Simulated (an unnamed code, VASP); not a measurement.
# Cross-check of Re (Rhenium) between VASP and the unnamed code, part 2 of 2

Wanted: the spread between two codes on one cell, functional and k mesh. The cell is taken from a series of runs on this material, whose earlier steps may have relaxed, scaled, displaced or heated it; both programs get it as it stands.

VASP 6.6.1 and the unnamed code.

So far: The structure; the unnamed code: zone-centre phonons, PBE.

**3. VASP: zone-centre phonons, PBE**

Level of this step: PBE; plane waves and PAW (Re) (VASP).

The same cell, functional, mesh and smearing now go to VASP, with its own data sets.

Lines of VASP's logs that name or quote its potential files are left out.

Input file INCAR:

```
SYSTEM = Re
PREC = Accurate
ENCUT = 600
EDIFF = 1E-08
NELM = 120
ISMEAR = 1
SIGMA = 0.2
LREAL = .FALSE.
ALGO = Normal
GGA = PE
NBANDS = 13
LASPH = .TRUE.
LORBIT = 11
LWAVE = .FALSE.
LCHARG = .FALSE.
ISIF = 2
IBRION = 8
GGA_COMPAT = .FALSE.
```

Input file POSCAR:

```
Re
1.0
    2.7729122418      0.0000000000      0.0000000000
   -1.3864561209      2.4014124438      0.0000000000
    0.0000000000      0.0000000000      4.4890592587
Re
2
Direct
    0.3333333334      0.6666666668      0.2500000000
    0.6666666668      0.3333333334      0.7500000000
```

Input file KPOINTS:

```
Automatic mesh
0
Gamma
6 6 4
0 0 0
```

Potentials, in the order of the species: Re (PBE family, release 64).

Started as:

```sh
$ mpirun -np 1 vasp_std
```

Numbers of over 12 decimals in the logs are rounded to 6 here.

What it wrote:

```text
[banner, memory and clock lines left out]
running    1 mpi-ranks, on    1 nodes
 distrk:  each k-point on    1 cores,    1 groups
 distr:  one band on    1 cores,    1 groups

 POSCAR found type information on POSCAR Re
 POSCAR found :  1 types and       2 ions
 LDA part: xc-table for (Slater+PW92), standard interpolation
 POSCAR, INCAR and KPOINTS ok, starting setup
 FFT: planning ... GRIDC
 FFT: planning ... GRID_SOFT
 FFT: planning ... GRID
 WAVECAR not read
 entering main loop
       N       E                     dE             d eps       ncg     rms          rms(c)
DAV:   1     0.351845471876E+02    0.35185E+02   -0.73366E+03   992   0.150E+03
DAV:   2    -0.221277073117E+02   -0.57312E+02   -0.46801E+02   907   0.315E+02
DAV:   3    -0.261910890631E+02   -0.40634E+01   -0.35691E+01   981   0.125E+02
DAV:   4    -0.262756880934E+02   -0.84599E-01   -0.83147E-01   806   0.875E+00
DAV:   5    -0.262771000277E+02   -0.14119E-02   -0.14112E-02   926   0.154E+00    0.414E+01
DAV:   6    -0.252404368940E+02    0.10367E+01   -0.87266E-01   954   0.277E+01    0.166E+01
DAV:   7    -0.248822738836E+02    0.35816E+00   -0.60577E-01   938   0.224E+01    0.795E-01
DAV:   8    -0.248666710382E+02    0.15603E-01   -0.11315E-02   972   0.166E+00    0.281E-01
DAV:   9    -0.248660488045E+02    0.62223E-03   -0.45696E-04   992   0.274E-01    0.431E-02
DAV:  10    -0.248660644960E+02   -0.15691E-04   -0.29085E-05   891   0.513E-02    0.904E-03
DAV:  11    -0.248660671290E+02   -0.26330E-05   -0.14303E-06  1013   0.306E-02    0.201E-03
DAV:  12    -0.248660661424E+02    0.98660E-06   -0.85515E-08   901   0.620E-03    0.482E-04
DAV:  13    -0.248660661533E+02   -0.10952E-07   -0.77112E-10   523   0.174E-03    0.200E-04
DAV:  14    -0.248660661141E+02    0.39201E-07   -0.16290E-09   408   0.122E-03    0.883E-05
DAV:  15    -0.248660661064E+02    0.77649E-08   -0.80942E-10   393   0.164E-03
   1 F= -.24866066E+02 E0= -.24868708E+02  d E =0.792493E-02
 Linear response reoptimize wavefunctions to high precision
DAV:   1    -0.248660661064E+02   -0.40131E-10   -0.44550E-10   508   0.897E-04
 Linear response DOF=           2
 Linear response progress:
  Degree of freedom:   1/  2
       N       E                     dE             d eps       ncg     rms          rms(c)
RMM:   1    -0.744659335319E-01   -0.74466E-01   -0.53709E+00  1587   0.148E+02
RMM:   2    -0.142331020819E+00   -0.67865E-01   -0.70397E-02  3458   0.266E+00    0.130E-01
RMM:   3    -0.141855686477E+00    0.47533E-03   -0.16711E-03  3415   0.354E-01    0.875E-02
RMM:   4    -0.140999725274E+00    0.85596E-03   -0.10742E-03  3512   0.338E-01    0.246E-02
RMM:   5    -0.141057658050E+00   -0.57933E-04   -0.50760E-05  3441   0.803E-02    0.952E-03
RMM:   6    -0.141068386851E+00   -0.10729E-04   -0.67518E-06  3516   0.277E-02    0.498E-03
RMM:   7    -0.141072220203E+00   -0.38334E-05   -0.13815E-06  3152   0.135E-02    0.868E-04
RMM:   8    -0.141069064240E+00    0.31560E-05   -0.57998E-07  3647   0.256E-03    0.407E-04
RMM:   9    -0.141067881167E+00    0.11831E-05    0.86407E-09  3441   0.993E-04    0.805E-05
RMM:  10    -0.141067777207E+00    0.10396E-06   -0.14507E-09  3745   0.292E-04    0.242E-05
RMM:  11    -0.141067772040E+00    0.51669E-08    0.46399E-09  3569   0.176E-04    0.626E-06
 first order change of Fermi-energy  -0.50954E-04
 force on displaced ion       1 direction 1 :  -5.537   0.003   0.000
 Linear response progress:
  Degree of freedom:   2/  2
       N       E                     dE             d eps       ncg     rms          rms(c)
RMM:   1    -0.110183285606E+00   -0.11018E+00   -0.58372E+00   644   0.152E+02
RMM:   2    -0.182228151396E+00   -0.72045E-01   -0.61324E-02  1290   0.319E+00    0.194E-01
RMM:   3    -0.183084202706E+00   -0.85605E-03   -0.29580E-03  1344   0.564E-01    0.115E-01
RMM:   4    -0.183303424644E+00   -0.21922E-03    0.84700E-04  1430   0.194E-01    0.438E-02
RMM:   5    -0.183593748072E+00   -0.29032E-03    0.22300E-04  1341   0.115E-01    0.179E-02
RMM:   6    -0.183638133184E+00   -0.44385E-04    0.14006E-04  1200   0.395E-02    0.584E-03
RMM:   7    -0.183657274330E+00   -0.19141E-04    0.36754E-04  1314   0.185E-02    0.265E-03
RMM:   8    -0.183701576381E+00   -0.44302E-04   -0.90369E-05  1390   0.833E-03    0.838E-04
RMM:   9    -0.183687734344E+00    0.13842E-04   -0.87257E-06  1260   0.732E-03    0.207E-04
RMM:  10    -0.183686835008E+00    0.89934E-06   -0.16744E-06  1404   0.159E-03    0.199E-04
RMM:  11    -0.183687366598E+00   -0.53159E-06   -0.43590E-06  1292   0.996E-04    0.102E-04
RMM:  12    -0.183686814577E+00    0.55202E-06   -0.22327E-06  1392   0.505E-04    0.129E-05
RMM:  13    -0.183686620833E+00    0.19374E-06    0.54780E-08  1450   0.185E-04    0.141E-05
RMM:  14    -0.183686700632E+00   -0.79799E-07   -0.30242E-07  1423   0.140E-04    0.925E-06
RMM:  15    -0.183686677728E+00    0.22904E-07   -0.17488E-07  1356   0.160E-04    0.370E-06
RMM:  16    -0.183686663039E+00    0.14689E-07    0.62021E-09  1511   0.148E-04    0.407E-07
RMM:  17    -0.183686673393E+00   -0.10354E-07   -0.11281E-07  1572   0.137E-04    0.362E-07
RMM:  18    -0.183686654853E+00    0.18540E-07    0.70388E-08  1660   0.135E-04    0.174E-07
RMM:  19    -0.183686658332E+00   -0.34789E-08   -0.95995E-08  1598   0.136E-04    0.117E-07
 first order change of Fermi-energy   0.96881E-04
 force on displaced ion       1 direction 3 :   0.000  -0.000  -4.747
 Linear response finished
```

OUTCAR, selected parts (step 3):

```text
ion  position               nearest neighbor table
   1  0.333  0.667  0.250-   2 2.76   2 2.76   2 2.76   2 2.76   2 2.76   2 2.76
   2  0.667  0.333  0.750-   1 2.76   1 2.76   1 2.76   1 2.76   1 2.76   1 2.76

  LATTYP: Found a hexagonal cell.
 ALAT       =     2.7729122418
 C/A-ratio  =     1.6188969817

 Subroutine GETGRP returns: Found 24 space group operations
 (whereof 12 operations were pure point group operations)

The static configuration has the point symmetry D_3d.
 The point group associated with its full space group is D_6h.

 Found     21 irreducible k-points:

   k-points           NKPTS =     21   k-points in BZ     NKDIM =     21   number of bands    NBANDS=     13

   dimension x,y,z NGX =    24 NGY =   24 NGZ =   36
   dimension x,y,z NGXF=    48 NGYF=   48 NGZF=   72

   ENCUT  =  600.0 eV  44.10 Ry    6.64 a.u.   5.54  5.54  8.97*2*pi/ulx,y,z

   NELECT =      14.0000    total number of electrons

 k-points in reciprocal lattice and weights: Automatic mesh
   0.00000000  0.00000000  0.00000000       0.007
   0.16666667  0.00000000  0.00000000       0.042
   0.33333333  0.00000000  0.00000000       0.042
   0.50000000  0.00000000  0.00000000       0.021
   0.16666667  0.16666667  0.00000000       0.042
   0.33333333  0.16666667  0.00000000       0.083
   0.33333333  0.33333333  0.00000000       0.014
   0.00000000  0.00000000  0.25000000       0.014
   0.16666667  0.00000000  0.25000000       0.083
[...]
0.33333333  0.16666667  0.50000000       0.083
   0.33333333  0.33333333  0.50000000       0.014

 average (electrostatic) potential at core
       1 -39.3639       2 -39.3639

  Total       -0.0271271     -0.0271271      0.0310032     -0.0000000      0.0000000      0.0000000
  in kB       -1.4539708     -1.4539708      1.6617254     -0.0000000      0.0000000      0.0000000
  external PRESSURE =      -0.4154054 kB  Pullay stress =       0.0000000 kB

  energy-cutoff  :      600.00
  volume of cell :       29.89
      direct lattice vectors                 reciprocal lattice vectors
     2.772912242  0.000000000  0.000000000     0.360631680  0.208210797  0.000000000
    -1.386456121  2.401412444  0.000000000     0.000000000  0.416421595  0.000000000
     0.000000000  0.000000000  4.489059259     0.000000000  0.000000000  0.222763823

 POSITION                                       TOTAL-FORCE (eV/Angst)
 -----------------------------------------------------------------------------------
      0.00000      1.60094      1.12226         0.000000     -0.000000      0.000000
      1.38646      0.80047      3.36679        -0.000000      0.000000      0.000000
 -----------------------------------------------------------------------------------
    total drift:                               -0.000000     -0.000000      0.000000

 Eigenvectors and eigenvalues of the dynamical matrix
 ----------------------------------------------------

   1 f  =    3.812364 THz    23.953791 2PiTHz  127.166780 cm-1    15.766664 meV
             X         Y         Z           dx          dy          dz
      0.000000  1.600942  1.122265     0.707107   -0.000001    0.000000
      1.386456  0.800471  3.366794    -0.707107    0.000001    0.000000

   2 f  =    3.812364 THz    23.953791 2PiTHz  127.166780 cm-1    15.766664 meV
             X         Y         Z           dx          dy          dz
      0.000000  1.600942  1.122265    -0.000001   -0.707107    0.000000
      1.386456  0.800471  3.366794     0.000001    0.707107    0.000000

   3 f  =    3.529984 THz    22.179546 2PiTHz  117.747603 cm-1    14.598836 meV
             X         Y         Z           dx          dy          dz
      0.000000  1.600942  1.122265     0.000000    0.000000   -0.707107
      1.386456  0.800471  3.366794     0.000000    0.000000    0.707107

   4 f  =    0.000000 THz     0.000000 2PiTHz    0.000001 cm-1     0.000000 meV
             X         Y         Z           dx          dy          dz
      0.000000  1.600942  1.122265     0.224461    0.670535    0.000000
      1.386456  0.800471  3.366794     0.224461    0.670535    0.000000

   5 f  =    0.000000 THz     0.000000 2PiTHz    0.000000 cm-1     0.000000 meV
             X         Y         Z           dx          dy          dz
      0.000000  1.600942  1.122265     0.000000    0.000000    0.707107
      1.386456  0.800471  3.366794     0.000000    0.000000    0.707107

   6 f/i=    0.000000 THz     0.000000 2PiTHz    0.000001 cm-1     0.000000 meV
             X         Y         Z           dx          dy          dz
      0.000000  1.600942  1.122265     0.670535   -0.224461    0.000000
      1.386456  0.800471  3.366794     0.670535   -0.224461    0.000000

 ELASTIC MODULI CONTR FROM IONIC RELAXATION (kBar)
 Direction    XX          YY          ZZ          XY          YZ          ZX
 --------------------------------------------------------------------------------
 XX        -123.8761    123.8761      0.0000      0.0000     -0.0000      0.0000
 YY         123.8761   -123.8761     -0.0000      0.0000      0.0000      0.0000
 ZZ           0.0000     -0.0000     -0.0000      0.0000     -0.0000      0.0000
 XY           0.0000     -0.0000      0.0000   -123.8761      0.0000      0.0000
 YZ          -0.0000      0.0000     -0.0000      0.0000     -0.0000      0.0000
 ZX           0.0000      0.0000      0.0000      0.0000      0.0000      0.0000
 --------------------------------------------------------------------------------
```

The data set Re keeps the semicore shell frozen, which is cheaper and a little less accurate.

**4. Comparison**

Known differences besides the potentials themselves: VASP's run holds the zone centre alone; the data sets hold 30 valence electrons in the unnamed code (on its default PAW (the set named soft_2) files) and 14 in VASP; the cutoff is 420 eV in the unnamed code and 600 eV in VASP. Total energies have different zeros and are not compared.

Both answers:

| quantity | unnamed code | VASP | difference |
| --- | --- | --- | --- |
| optical mode 1 (cm⁻¹) | 121.6 | 117.7 | +3.28 % |
| optical mode 2 to 3 (cm⁻¹) | 128.6 | 127.2 | +1.10 % |

Modes are paired by rising frequency, not by their patterns, so a pair may set unlike modes beside each other; they are those without the splitting of longitudinal modes.

**5. Results**

```json
{"r.m.s. difference of the optical zone-centre modes, each program's sorted by frequency (zone-centre phonons, PBE)": "2.5 cm⁻¹", "difference in optical mode 1 (zone-centre phonons, PBE)": "+3.3 %"}
```

In words: The r.m.s. difference of the optical zone-centre modes, each program's sorted by frequency is 2.5 cm⁻¹ (zone-centre phonons, PBE). The data sets hold unlike numbers of valence electrons (30 in the unnamed code and 14 in VASP), so part of the differences may come from the potentials. Among the rows given in per cent, the largest difference of the zone-centre phonons, PBE pair is in optical mode 1, +3.3 %. How closely two codes agree says nothing of how well the functional describes the real material.

[Lines on the potential files, build, host, timing and source positions are cut from VASP's logs without a mark.]

[Logs are printed without paths, hosts, clocks, repeated set-up lines and the standing remarks that a program may print on its own settings, such as how far it seeks lower states.]

[Hosts, paths, dates, database ids (printed as entryN), source tags and the programs' standing remarks are cut or masked in the printed files.]

[VASP runs that did not converge can be left out without a line of their own.]
